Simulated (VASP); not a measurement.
# CaF2 (a cell with a defect) in VASP: electric field gradients with PBE0

Aim: the electric field gradients of CaF2 (a cell with a defect) with PBE0.

Everything below comes from runs of VASP 6.6.1. Logs are shortened: lines on timing, memory, paths and dates and some standing lists are left out, and cuts for length are marked.

## (1) The cell of the first run

The cell holds a defect, 24 atoms: a = 7.793 Å, b = 7.793 Å, c = 7.793 Å, α = 60.00°, β = 60.00°, γ = 60.00°.

## (2) Electric field gradients, PBE0, collinear spin

Input file POSCAR:

```
CaF2
1.0
    0.0000000000      5.5104352200      5.5104352200
    5.5104352200      0.0000000000      5.5104352200
    5.5104352200      5.5104352200      0.0000000000
Ca F
8 16
Direct
    0.0005097970      0.0005097970      0.0082079330
    0.0005097970      0.0005097970      0.4907724730
    0.0005925550      0.4994074450      0.0000000000
   -0.0232405030      0.5232405030      0.5000000000
    0.4994074450      0.0005925550      0.0000000000
    0.5232405030     -0.0232405030      0.5000000000
    0.4994902030      0.4994902030     -0.0082079330
    0.4994902030      0.4994902030      0.5092275270
    0.1261262040      0.1261262040      0.1238737960
    0.3385463830      0.3385463830      0.4114536170
    0.1614536170      0.1614536170      0.5885463830
    0.3738737960      0.3738737960      0.8761262040
    0.1257859760      0.6251054080      0.1302001110
    0.3742140240      0.8748945920      0.3810914950
    0.1257859760      0.6251054080      0.6189085050
    0.3742140240      0.8748945920      0.8697998890
    0.6251054080      0.1257859760      0.1302001110
    0.8748945920      0.3742140240      0.3810914950
    0.6251054080      0.1257859760      0.6189085050
    0.8748945920      0.3742140240      0.8697998890
    0.6114864780      0.6114864780      0.1385135220
    0.8783482640      0.8783482640      0.3716517360
    0.6216517360      0.6216517360      0.6283482640
    0.8885135220      0.8885135220      0.8614864780
```

Input file INCAR.step1:

```
PREC = Accurate
ENCUT = 520
ISMEAR = -1
SIGMA = 0.01
LREAL = Auto
LASPH = T
NELM = 150
ALGO = Normal
ISIF = 2
LWAVE = T
LCHARG = F
ISPIN = 2
MAGMOM = 0 0 0 0 0 0 0 0 0 0.52 0.52 0 0 0 0 0 0 0 0 0 0.01 0 0 0.01
LORBIT = 11
NUPDOWN = 1.0
GGA = PE
EDIFF = 1E-5
NELECT = 191.0
NBANDS = 118
LUSENCCL = F
```

Input file INCAR.step2:

```
PREC = Accurate
ENCUT = 520
EDIFF = 1E-8
ISMEAR = -1
SIGMA = 0.01
LREAL = Auto
LASPH = T
NELM = 150
ALGO = Normal
ISIF = 2
LWAVE = F
LCHARG = F
ISPIN = 2
MAGMOM = 0 0 0 0 0 0 0 0 0 0.52 0.52 0 0 0 0 0 0 0 0 0 0.01 0 0 0.01
LORBIT = 11
NUPDOWN = 1.0
GGA = PE
LHFCALC = T
AEXX = 0.25
PRECFOCK = Fast
LEFG = T
ISTART = 1
NELECT = 191.0
NBANDS = 118
LUSENCCL = F
```

Input file KPOINTS:

```
regular mesh
0
Gamma
  1 1 1
```

Potentials or basis: VASP PAW PBE potentials, release 64 (Ca_sv, F).

The run is started by

```sh
cat potpaw_PBE.64/Ca_sv/POTCAR potpaw_PBE.64/F/POTCAR > POTCAR
cp INCAR.step1 INCAR
mpirun -np 1 vasp_std > vasp.out
cp INCAR.step2 INCAR
mpirun -np 1 vasp_std > vasp.out
```

OUTCAR:

```text
PREC = Accurate
   ENCUT = 520
   EDIFF = 1E-8
   ISMEAR = -1
   LREAL = Auto
   LASPH = T
   NELM = 150
   ISIF = 2
   ISPIN = 2
   LORBIT = 11
   NUPDOWN = 1.0
   GGA = PE
   LHFCALC = T
   AEXX = 0.25
   PRECFOCK = Fast
   ISTART = 1
   NELECT = 191.0

 ion  position               nearest neighbor table
   1  0.001  0.001  0.008-  22 2.31   9 2.33  24 2.36  16 2.38  20 2.38  17 2.39  13 2.39
   2  0.001  0.001  0.491-  22 2.31   9 2.33  24 2.36  14 2.38  18 2.38  15 2.39  19 2.39
   3  0.001  0.499  0.000-   9 2.38  12 2.38  15 2.42  18 2.42  13 2.42  20 2.42  21 2.48  24 2.48

   4  0.977  0.523  0.500-  22 2.26  23 2.26  10 2.34  11 2.34  13 2.36  20 2.36  18 2.36  15 2.36

   5  0.499  0.001  0.000-   9 2.38  12 2.38  14 2.42  19 2.42  17 2.42  16 2.42  21 2.48  24 2.48

   6  0.523  0.977  0.500-  22 2.26  23 2.26  10 2.34  11 2.34  16 2.36  17 2.36  14 2.36  19 2.36

   7  0.499  0.499  0.992-  23 2.31  12 2.33  21 2.36  13 2.38  17 2.38  16 2.39  20 2.39
   8  0.499  0.499  0.509-  23 2.31  12 2.33  21 2.36  15 2.38  19 2.38  18 2.39  14 2.39
   9  0.126  0.126  0.124-   1 2.33   2 2.33   3 2.38   5 2.38
  10  0.339  0.339  0.411-   4 2.34   6 2.34
  11  0.161  0.161  0.589-   4 2.34   6 2.34
  12  0.374  0.374  0.876-   7 2.33   8 2.33   3 2.38   5 2.38
  13  0.126  0.625  0.130-   4 2.36   7 2.38   1 2.39   3 2.42
  14  0.374  0.875  0.381-   6 2.36   2 2.38   8 2.39   5 2.42
  15  0.126  0.625  0.619-   4 2.36   8 2.38   2 2.39   3 2.42
  16  0.374  0.875  0.870-   6 2.36   1 2.38   7 2.39   5 2.42
  17  0.625  0.126  0.130-   6 2.36   7 2.38   1 2.39   5 2.42
  18  0.875  0.374  0.381-   4 2.36   2 2.38   8 2.39   3 2.42
  19  0.625  0.126  0.619-   6 2.36   8 2.38   2 2.39   5 2.42
  20  0.875  0.374  0.870-   4 2.36   1 2.38   7 2.39   3 2.42
  21  0.611  0.611  0.139-   7 2.36   8 2.36   3 2.48   5 2.48
  22  0.878  0.878  0.372-   4 2.26   6 2.26   1 2.31   2 2.31
  23  0.622  0.622  0.628-   4 2.26   6 2.26   7 2.31   8 2.31
  24  0.889  0.889  0.861-   1 2.36   2 2.36   3 2.48   5 2.48

  LATTYP: Found a face centered cubic cell.
 ALAT       =    11.0208704400

  Lattice vectors:

 A1 = (   0.0000000000,   5.5104352200,   5.5104352200)
 A2 = (   5.5104352200,   0.0000000000,   5.5104352200)
 A3 = (   5.5104352200,   5.5104352200,   0.0000000000)

Analysis of symmetry for initial positions (statically):
=====================================================================
 Subroutine PRICEL returns:
 Original cell was already a primitive cell.

 Routine SETGRP: Setting up the symmetry group for a
 face centered cubic supercell.

 Subroutine GETGRP returns: Found  8 space group operations
 (whereof  2 operations were pure point group operations)
 out of a pool of 48 trial point group operations.

The static configuration has the point symmetry C_1h.
 The point group associated with its full space group is D_2h.

Analysis of symmetry for dynamics (positions and initial velocities):
=====================================================================
 Subroutine PRICEL returns:
 Original cell was already a primitive cell.

 Routine SETGRP: Setting up the symmetry group for a
 face centered cubic supercell.

 Subroutine GETGRP returns: Found  8 space group operations
 (whereof  2 operations were pure point group operations)
 out of a pool of 48 trial point group operations.

The dynamic configuration has the point symmetry C_1h.
 The point group associated with its full space group is D_2h.

Analysis of structural, dynamic, and magnetic symmetry:
=====================================================================
 Subroutine PRICEL returns:
 Original cell was already a primitive cell.

 Routine SETGRP: Setting up the symmetry group for a
 face centered cubic supercell.

 Subroutine GETGRP returns: Found  8 space group operations
 (whereof  2 operations were pure point group operations)
 out of a pool of 48 trial point group operations.

The overall configuration has the point symmetry C_1h.
 The point group associated with its full space group is D_2h.

[... 148 lines left out ...]
   NKREDY  =     1    reduce k-point grid by
   NKREDZ  =     1    reduce k-point grid by
   AEXX    =    0.2500 exact exchange contribution
   HFSCREEN=    0.0000 screening length (either q_TF or 0.3 A-1)
   HFSCREENC=   0.0000 screening length for correlation (either q_TF or 0.3 A-1)
   ENCUTFOCK=  -1.0 apply spherical cutoff to Coloumb kernel
   IVDW    =     0    specifies the selected vdW correction
   LEPSILON=     F    determine dielectric tensor
   LRPA    =     F    only Hartree local field effects (RPA)
 spin polarized calculation
  energy-cutoff  :      520.00
  volume of cell :      334.65
 maximum number of plane-waves:      9089
 NGX is ok and might be reduce to    60
  NGX = 30; NGY = 30; NGZ = 30

 number of electron     191.0000003 magnetization       1.0000000

 Free energy of the ion-electron system (eV)
  ---------------------------------------------------
  ext. energy  EPLUGINS =         0.00000000
  ---------------------------------------------------
  free energy    TOTEN  =      -169.57894541 eV

  energy without entropy =     -169.57894541  energy(sigma->0) =     -169.57894541

 E-fermi :  -2.6787     XC(G=0):  -7.3693

 val. band max:       -3.0555394521   @ k =   0.0000   0.0000   0.0000
 cond. band min:       0.1721939677   @ k =   0.0000   0.0000   0.0000
 fundamental gap:      3.2277334198
 Fermi energy:        -2.6787143081

 spin component 1

 k-point     1 :       0.0000    0.0000    0.0000
  band No.  band energies     occupation
      1     -41.2468      1.00000
      2     -41.2325      1.00000
      3     -41.2013      1.00000
      4     -41.1943      1.00000
      5     -41.1929      1.00000
      6     -41.1829      1.00000
[... 99 lines left out ...]
    106       9.6445      0.00000
    107       9.6937      0.00000
 Fermi energy:        -2.6787143081

 spin component 2

 k-point     1 :       0.0000    0.0000    0.0000
  band No.  band energies     occupation
      1     -41.2470      1.00000
      2     -41.2327      1.00000
      3     -41.2012      1.00000
      4     -41.1942      1.00000
      5     -41.1929      1.00000
      6     -41.1829      1.00000
[... 99 lines left out ...]
    106       9.6643      0.00000
    107       9.6954      0.00000
 [bands above 107 left out]

------------------------ aborting loop because EDIFF is reached ----------------------------------------

  FORCE on cell =-STRESS in cart. coord.  units (eV):
  Direction    XX          YY          ZZ          XY          YZ          ZX
  --------------------------------------------------------------------------------------
  -------------------------------------------------------------------------------------
  Total       -6.3214300     -6.3214300    -10.2375272     -1.3445400      0.0000000     -0.0000000
  in kB      -30.2648283    -30.2648283    -49.0137523     -6.4371944      0.0000000     -0.0000000
  external PRESSURE =     -36.5144696 kB  Pullay stress =       0.0000000 kB

 VOLUME and BASIS-vectors are now :
 -----------------------------------------------------------------------------
  energy-cutoff  :      520.00
  volume of cell :      334.65
      direct lattice vectors                 reciprocal lattice vectors
     0.000000000  5.510435220  5.510435220    -0.090736935  0.090736935  0.090736935
     5.510435220  0.000000000  5.510435220     0.090736935 -0.090736935  0.090736935
     5.510435220  5.510435220  0.000000000     0.090736935  0.090736935 -0.090736935

 POSITION                                       TOTAL-FORCE (eV/Angst)
 -----------------------------------------------------------------------------------
      0.04804      0.04804      0.00562        -0.022765     -0.022765      0.021695
      2.70718      2.70718      0.00562         0.022765      0.022765      0.021695
      2.75195      0.00327      2.75522         0.007880     -0.007880      0.000000
      5.63850      8.13759      8.26565        -0.011187      0.011187      0.000000
      0.00327      2.75195      2.75522        -0.007880      0.007880      0.000000
      8.13759      5.63850      8.26565         0.011187     -0.011187      0.000000
[... 16 lines left out ...]
      6.88804      6.88804      6.85114         0.000000     -0.000000      0.002969
      9.64326      9.64326      9.79219         0.000000     -0.000000      0.009502
 -----------------------------------------------------------------------------------
    total drift:                               -0.000001     -0.000000     -0.000000

  FREE ENERGIE OF THE ION-ELECTRON SYSTEM (eV)
  ---------------------------------------------------
  free  energy   TOTEN  =      -169.5789454137 eV

  energy  without entropy=     -169.5789454137  energy(sigma->0) =     -169.57894541

 Electric field gradients (V/A^2)
---------------------------------------------------------------------
 ion       V_xx      V_yy      V_zz      V_xy      V_xz      V_yz
---------------------------------------------------------------------
   1      -0.327    -0.327     0.654     7.576   -10.990   -10.990
   2      -0.327    -0.327     0.654     7.577    10.988    10.988
   3       0.905     0.905    -1.810    -2.910    -0.001    -0.001
   4      -0.191    -0.191     0.381     0.924    -0.001    -0.001
   5       0.905     0.905    -1.810    -2.910    -0.001    -0.001
   6      -0.191    -0.191     0.381     0.924    -0.001    -0.001
[... 16 lines left out ...]
  23      -4.410    -4.410     8.820     5.351     0.021     0.021
  24     -10.803   -10.803    21.605     1.766     0.021     0.021
---------------------------------------------------------------------

 Electric field gradients after diagonalization (V/A^2)
 (convention: |V_zz| > |V_xx| > |V_yy|)
----------------------------------------------------------------------
 ion       V_xx      V_yy      V_zz     asymmetry (V_yy - V_xx)/ V_zz
----------------------------------------------------------------------
   1     -11.936    -7.904    19.839       0.203
   2     -11.933    -7.904    19.837       0.203
   3      -2.005    -1.810     3.815       0.051
   4       0.733     0.381    -1.114       0.316
   5      -2.005    -1.810     3.815       0.051
   6       0.733     0.381    -1.114       0.316
[... 16 lines left out ...]
  23       8.820     0.941    -9.762       0.807
  24     -12.568    -9.037    21.605       0.163
----------------------------------------------------------------------

           NMR quadrupolar parameters

 Cq : quadrupolar parameter    Cq=e*Q*V_zz/h
 eta: asymmetry parameters     (V_yy - V_xx)/ V_zz
 Q  : nuclear electric quadrupole moment in mb (millibarn)
----------------------------------------------------------------------
 ion       Cq(MHz)       eta       Q (mb)
----------------------------------------------------------------------
   1       0.048       0.203       1.000
   2       0.048       0.203       1.000
   3       0.009       0.051       1.000
   4      -0.003       0.316       1.000
   5       0.009       0.051       1.000
   6      -0.003       0.316       1.000
[... 16 lines left out ...]
  23      -0.024       0.807       1.000
  24       0.052       0.163       1.000
----------------------------------------------------------------------

 total charge

# of ion       s       p       d       tot
------------------------------------------
    1        2.014   5.868   0.166   8.047
    2        2.014   5.868   0.166   8.047
    3        2.010   5.862   0.147   8.018
    4        2.018   5.879   0.194   8.091
    5        2.010   5.862   0.147   8.018
    6        2.018   5.879   0.194   8.091
[... 16 lines left out ...]
   23        1.742   4.437   0.000   6.179
   24        1.739   4.403   0.000   6.142
--------------------------------------------------
tot         43.987 117.276   1.344 162.607

 magnetization (x)

# of ion       s       p       d       tot
------------------------------------------
    1       -0.000   0.000   0.000  -0.000
    2       -0.000   0.000   0.000  -0.000
    3       -0.000  -0.000  -0.000  -0.000
    4       -0.000  -0.001  -0.002  -0.003
    5       -0.000  -0.000  -0.000  -0.000
    6       -0.000  -0.001  -0.002  -0.003
[... 16 lines left out ...]
   23        0.000   0.000   0.000   0.000
   24        0.000   0.011   0.000   0.011
--------------------------------------------------
tot          0.012   0.933  -0.005   0.941
```

Run time: 10 min. Hardware: 1 × NVIDIA H100 80GB with 1 thread of AMD EPYC 7R13 (Zen 3), shared host; peak memory 1.5 GiB.

What came out:

```
Free energy                                           : -169.5789 eV
Largest force                                         : 0.075 eV/Å
Net moment                                            : 1.00 μB per cell
Site moments                                          : Ca -0.00; F -0.00, +0.46, +0.00, +0.01 (each value once) μB
Largest electric field gradient by atom               : Ca +19.8, +3.8, -1.1 (each value once); F +2.9, +274.6, -6.9, +21.6, -9.8 (each value once) V/Å²
Valence electrons inside the program's atomic spheres : Ca 8.05, 8.02, 8.09 (each value once); F 6.16, 6.00, 6.15, 6.14, 6.18 (each value once)
```

Forces in eV/Å, atoms in the order of the input:
```
Ca  -0.023 -0.023  0.022
Ca   0.023  0.023  0.022
Ca   0.008 -0.008  0.000
Ca  -0.011  0.011  0.000
Ca  -0.008  0.008  0.000
Ca   0.011 -0.011  0.000
Ca   0.023  0.023 -0.022
Ca  -0.023 -0.023 -0.022
F    0.000  0.000  0.022
F    0.000  0.000  0.075
F    0.000  0.000 -0.075
F    0.000  0.000 -0.022
F   -0.019  0.000 -0.001
F    0.000 -0.019  0.001
F    0.000  0.019 -0.001
F    0.019  0.000  0.001
F    0.000 -0.019 -0.001
F   -0.019  0.000  0.001
F    0.019  0.000 -0.001
F    0.000  0.019  0.001
F    0.000  0.000 -0.010
F    0.000  0.000 -0.003
F    0.000  0.000  0.003
F    0.000  0.000  0.010
```

Electric field gradients, principal values (V/Å²):
| atom | least | middle | greatest (by size) |
| --- | --- | --- | --- |
| 1 Ca | -7.904 | -11.936 | 19.839 |
| 2 Ca | -7.904 | -11.933 | 19.837 |
| 3 Ca | -1.810 | -2.005 | 3.815 |
| 4 Ca | 0.381 | 0.733 | -1.114 |
| 5 Ca | -1.810 | -2.005 | 3.815 |
| 6 Ca | 0.381 | 0.733 | -1.114 |
| 7 Ca | -7.904 | -11.936 | 19.839 |
| 8 Ca | -7.904 | -11.933 | 19.837 |
| 9 F | -0.369 | -2.501 | 2.870 |
| 10 F | -126.536 | -148.078 | 274.614 |
| 11 F | -126.536 | -148.078 | 274.614 |
| 12 F | -0.369 | -2.501 | 2.870 |
| 13 F | 1.694 | 5.202 | -6.896 |
| 14 F | 1.697 | 5.179 | -6.876 |
| 15 F | 1.697 | 5.179 | -6.876 |
| 16 F | 1.694 | 5.202 | -6.896 |
| 17 F | 1.694 | 5.202 | -6.896 |
| 18 F | 1.697 | 5.179 | -6.876 |
| 19 F | 1.697 | 5.179 | -6.876 |
| 20 F | 1.694 | 5.202 | -6.896 |
| 21 F | -9.037 | -12.568 | 21.605 |
| 22 F | 0.941 | 8.820 | -9.762 |
| 23 F | 0.941 | 8.820 | -9.762 |
| 24 F | -9.037 | -12.568 | 21.605 |

Caveat: the k points lie up to 0.99 Å⁻¹ apart, too coarse for converged energies, forces and pressures; the cell carries a net charge on a neutralising background, which shifts energy and pressure; the cell is charged against a uniform background, so pressure and absolute levels hang on convention; without QUAD_EFG the Cq values of the log hold for a quadrupole moment of 1 mb, not for the nuclei; the PAW data sets were made with another functional, which shifts forces and pressure a little; the total moment is fixed, so each spin has its own Fermi level and the state may be an excited one.
